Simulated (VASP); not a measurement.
# MnBr2 (P-3m1) in VASP: a series of runs, part 2 of 2

VASP 6.6.1. Earlier steps stand in the parts before.

## Step 5: Single point, r2SCAN, collinear spin, ferromagnetic start (23.47 Å³/atom)

This run uses another cell than the first one, of 23.47 Å³/atom.

POSCAR reads:

```
MnBr2
1.0
    3.6881694492      0.0000000000      0.0000000000
   -1.8440847246      3.1940484365      0.0000000000
    0.0000000000      0.0000000000      5.9763792907
Mn Br
1 2
Direct
    0.0000000000      0.0000000000      0.0000000000
    0.3333333333      0.6666666667      0.2500000000
    0.6666666667      0.3333333333      0.7500000000
```

INCAR.step1 reads:

```
SYSTEM = MnBr2
PREC     = Accurate       ! precision mode
ENCUT    = 520            ! plane-wave cutoff, eV
ISMEAR   = -1             ! smearing method
SIGMA    = 0.03           ! smearing width, eV
LREAL    = .False.        ! projectors in reciprocal space
LASPH    = .True.         ! aspherical terms in the spheres
NELM     = 150            ! most SCF steps
ISPIN    = 2              ! spin polarisation
MAGMOM   = 4 0 0          ! initial moments
LMAXMIX  = 4              ! l up to which the mixer works
NBANDS   = 24             ! bands
GGA      = PE             ! functional
ALGO     = Normal         ! electronic algorithm
EDIFF    = 1E-4           ! SCF threshold, eV
LWAVE    = .True.         ! write WAVECAR
LCHARG   = .False.        ! write CHGCAR
```

INCAR.step2 reads:

```
SYSTEM = MnBr2
PREC     = Accurate       ! precision mode
ENCUT    = 520            ! plane-wave cutoff, eV
EDIFF    = 1E-6           ! SCF threshold, eV
ISMEAR   = -1             ! smearing method
SIGMA    = 0.03           ! smearing width, eV
LREAL    = .False.        ! projectors in reciprocal space
LASPH    = .True.         ! aspherical terms in the spheres
NELM     = 150            ! most SCF steps
ALGO     = Normal         ! electronic algorithm
ISIF     = 2              ! what is computed and relaxed
LWAVE    = .False.        ! write WAVECAR
LCHARG   = .False.        ! write CHGCAR
ISPIN    = 2              ! spin polarisation
MAGMOM   = 4 0 0          ! initial moments
LORBIT   = 11             ! projections on sites
LMAXMIX  = 4              ! l up to which the mixer works
METAGGA  = R2SCAN         ! meta-GGA
LMIXTAU  = .True.       
NBANDS   = 24             ! bands
ISTART   = 1
```

KPOINTS reads:

```
Automatic mesh
0
Gamma
  8 8 4
  0 0 0
```

Potentials or basis: VASP PAW PBE potentials, release 64 (Mn_pv, Br).

On the command line:

```
> cat potpaw_PBE.64/Mn_pv/POTCAR potpaw_PBE.64/Br/POTCAR > POTCAR
> cp INCAR.step1 INCAR
> mpirun -np 1 vasp_std > vasp.out
> cp INCAR.step2 INCAR
> mpirun -np 1 vasp_std > vasp.out
```

OUTCAR:

```text
SYSTEM = MnBr2
   PREC = Accurate
   ENCUT = 520
   EDIFF = 1E-6
   ISMEAR = -1
   LREAL = .False.
   LASPH = .True.
   NELM = 150
   ISIF = 2
   ISPIN = 2
   LORBIT = 11
   METAGGA = R2SCAN
   ISTART = 1

 ion  position               nearest neighbor table
   1  0.000  0.000  0.000-   2 2.60   3 2.60   3 2.60   2 2.60   3 2.60   2 2.60
   2  0.333  0.667  0.250-   1 2.60   1 2.60   1 2.60
   3  0.667  0.333  0.750-   1 2.60   1 2.60   1 2.60

  LATTYP: Found a hexagonal cell.
 ALAT       =     3.6881694492
 C/A-ratio  =     1.6204188482

  Lattice vectors:

 A1 = (   3.6881694492,   0.0000000000,   0.0000000000)
 A2 = (  -1.8440847246,   3.1940484365,   0.0000000000)
 A3 = (   0.0000000000,   0.0000000000,   5.9763792907)

Analysis of symmetry for initial positions (statically):
=====================================================================
 Subroutine PRICEL returns:
 Original cell was already a primitive cell.

 Routine SETGRP: Setting up the symmetry group for a
 hexagonal supercell.

 Subroutine GETGRP returns: Found 12 space group operations
 (whereof 12 operations were pure point group operations)
 out of a pool of 24 trial point group operations.

The static configuration has the point symmetry D_3d.

Analysis of symmetry for dynamics (positions and initial velocities):
=====================================================================
 Subroutine PRICEL returns:
 Original cell was already a primitive cell.

 Routine SETGRP: Setting up the symmetry group for a
 hexagonal supercell.

 Subroutine GETGRP returns: Found 12 space group operations
 (whereof 12 operations were pure point group operations)
 out of a pool of 24 trial point group operations.

The dynamic configuration has the point symmetry D_3d.

Analysis of structural, dynamic, and magnetic symmetry:
=====================================================================
 Subroutine PRICEL returns:
 Original cell was already a primitive cell.

[... 149 lines left out ...]
 Free energy of the ion-electron system (eV)
  ---------------------------------------------------
  ext. energy  EPLUGINS =         0.00000000
  ---------------------------------------------------
  free energy    TOTEN  =       -44.86941157 eV

  energy without entropy =      -44.86941157  energy(sigma->0) =      -44.86941157

 E-fermi :   3.6668     XC(G=0):  -9.9495

 val. band max:        3.0226344858   @ k =   0.0000   0.0000   0.5000
 cond. band min:       5.0612011539   @ k =   0.5000   0.0000   0.0000
 fundamental gap:      2.0385666680
 Fermi energy:         3.6667870133

 spin component 1

 k-point     1 :       0.0000    0.0000    0.0000
  band No.  band energies     occupation
      1     -49.1660      1.00000
      2     -49.1659      1.00000
      3     -49.1585      1.00000
      4     -13.3839      1.00000
      5     -12.4479      1.00000
      6      -2.9390      1.00000
[... 637 lines left out ...]
     23      13.9082      0.00000
     24      15.2921      0.00000

 [... further k-points ...]

 spin component 2

 k-point     1 :       0.0000    0.0000    0.0000
  band No.  band energies     occupation
      1     -42.9287      1.00000
      2     -42.9286      1.00000
      3     -42.9139      1.00000
      4     -13.1996      1.00000
      5     -12.2718      1.00000
      6      -2.4404      1.00000
[... 637 lines left out ...]
     23      14.4402      0.00000
     24      15.9976      0.00000

 [... further k-points ...]
[... 5 lines left out ...]
  --------------------------------------------------------------------------------------
  -------------------------------------------------------------------------------------
  Total        3.1792597      3.1792597      2.7824538      0.0000000      0.0000000      0.0000000
  in kB       72.3512561     72.3512561     63.3210385      0.0000000      0.0000000      0.0000000
  external PRESSURE =      69.3411836 kB  Pullay stress =       0.0000000 kB

 VOLUME and BASIS-vectors are now :
 -----------------------------------------------------------------------------
  energy-cutoff  :      520.00
  volume of cell :       70.40
      direct lattice vectors                 reciprocal lattice vectors
     3.688169449  0.000000000  0.000000000     0.271137217  0.156541145  0.000000000
    -1.844084725  3.194048437  0.000000000     0.000000000  0.313082290  0.000000000
     0.000000000  0.000000000  5.976379291     0.000000000  0.000000000  0.167325391

 POSITION                                       TOTAL-FORCE (eV/Angst)
 -----------------------------------------------------------------------------------
      0.00000      0.00000      0.00000         0.000000      0.000000      0.000000
     -0.00000      2.12937      1.49409         0.000000      0.000000      0.446268
      1.84408      1.06468      4.48228        -0.000000      0.000000     -0.446268
 -----------------------------------------------------------------------------------
    total drift:                               -0.000000     -0.000000     -0.000000

  FREE ENERGIE OF THE ION-ELECTRON SYSTEM (eV)
  ---------------------------------------------------
  free  energy   TOTEN  =       -44.8694115667 eV

  energy  without entropy=      -44.8694115667  energy(sigma->0) =      -44.86941157

 total charge

# of ion       s       p       d       tot
------------------------------------------
    1        0.223   6.176   4.940  11.339
    2        1.610   3.332   0.025   4.967
    3        1.610   3.332   0.025   4.967
--------------------------------------------------
tot          3.442  12.839   4.991  21.272

 magnetization (x)

# of ion       s       p       d       tot
------------------------------------------
    1        0.031   0.027   4.411   4.469
    2        0.011   0.090   0.008   0.109
    3        0.011   0.090   0.008   0.109
--------------------------------------------------
tot          0.052   0.206   4.428   4.687
```

OUTCAR.step1:

```text
SYSTEM = MnBr2
   PREC = Accurate
   ENCUT = 520
   ISMEAR = -1
   LREAL = .False.
   LASPH = .True.
[... 1542 lines left out ...]
      0.00000      0.00000      0.00000        -0.000000      0.000000      0.000000
     -0.00000      2.12937      1.49409        -0.000000      0.000000      0.442972
      1.84408      1.06468      4.48228         0.000000     -0.000000     -0.442972
 -----------------------------------------------------------------------------------
    total drift:                               -0.000000     -0.000000     -0.000000

  FREE ENERGIE OF THE ION-ELECTRON SYSTEM (eV)
  ---------------------------------------------------
  free  energy   TOTEN  =       -14.4351088027 eV

  energy  without entropy=      -14.4351088005  energy(sigma->0) =      -14.43510880
```

OSZICAR.step1:

```text
N       E                     dE             d eps       ncg     rms          rms(c)
DAV:   1     0.219030887260E+03    0.21903E+03   -0.13681E+04  3576   0.106E+03
DAV:   2    -0.473124159930E-01   -0.21908E+03   -0.20667E+03  3744   0.289E+02
DAV:   3    -0.147840503281E+02   -0.14737E+02   -0.14603E+02  4224   0.786E+01
DAV:   4    -0.149625396049E+02   -0.17849E+00   -0.17845E+00  3592   0.937E+00
DAV:   5    -0.149646475170E+02   -0.21079E-02   -0.21079E-02  4328   0.108E+00    0.128E+01
DAV:   6    -0.144042667477E+02    0.56038E+00   -0.42191E+00  3776   0.218E+01    0.106E+01
DAV:   7    -0.144342838839E+02   -0.30017E-01   -0.43712E-01  3736   0.674E+00    0.612E+00
DAV:   8    -0.144354181595E+02   -0.11343E-02   -0.39570E-02  4056   0.186E+00    0.290E+00
DAV:   9    -0.144343903183E+02    0.10278E-02   -0.10474E-02  3776   0.104E+00    0.383E-01
DAV:  10    -0.144350639865E+02   -0.67367E-03   -0.20348E-03  3776   0.302E-01    0.144E-01
DAV:  11    -0.144351088027E+02   -0.44816E-04   -0.14838E-04  3168   0.101E-01
   1 F= -.14435109E+02 E0= -.14435109E+02  d E =-.215235E-08  mag=     4.9990
```

Run time: 3.3 min. Hardware: 1 thread of Intel Xeon 6975P-C (Granite Rapids), shared host; peak memory 0.28 GiB.

Results:

```
Free energy                                           : -44.8694 eV
Pressure                                              : 6.9 GPa
Largest force                                         : 0.446 eV/Å
Band gap on the k mesh                                : 2.04 eV (least direct gap 2.15 eV)
Net moment                                            : 5.00 μB per cell
Site moments                                          : Mn +4.47; Br +0.11 μB
Valence electrons inside the program's atomic spheres : Mn 11.34; Br 4.97
```

Forces on the atoms (eV/Å):
```
Mn   0.000  0.000  0.000
Br   0.000  0.000  0.446
Br   0.000  0.000 -0.446
```

Stress tensor (GPa, compression positive):
```
7.24 0.00 0.00
0.00 7.24 0.00
0.00 0.00 6.33
```

Caveat: the cell stands under pressure; the PAW data sets were made with another functional, which shifts forces and pressure a little. A k mesh can miss the band edges.

## Step 6: Overview

```csv
cell,gap on the mesh (eV),pressure (GPa),moment (μB),largest force (eV/Å)
"a = 3.424, b = 3.424, c = 5.548 Å, angles 90.0, 90.0, 120.0°, 3 atoms",0.70,33.2,5.00,2.68
"a = 3.546, b = 3.546, c = 5.746 Å, angles 90.0, 90.0, 120.0°, 3 atoms",1.40,18.2,5.00,1.47
"a = 3.619, b = 3.619, c = 5.864 Å, angles 90.0, 90.0, 120.0°, 3 atoms",1.74,11.7,5.00,0.90
"a = 3.688, b = 3.688, c = 5.976 Å, angles 90.0, 90.0, 120.0°, 3 atoms",2.04,6.9,5.00,0.45
```

Alike in all rows: task single point; level r2SCAN; potentials or basis VASP PAW PBE potentials, release 64 (Mn_pv, Br); spin collinear, ferromagnetic start; k mesh 8 × 8 × 4; cutoff (eV) 520; smearing fermi-dirac 0.03 eV.

Caveats: the cell stands under pressure; the PAW data sets were made with another functional, which shifts forces and pressure a little.

Absolute energies hang on the potentials; compare differences alone.
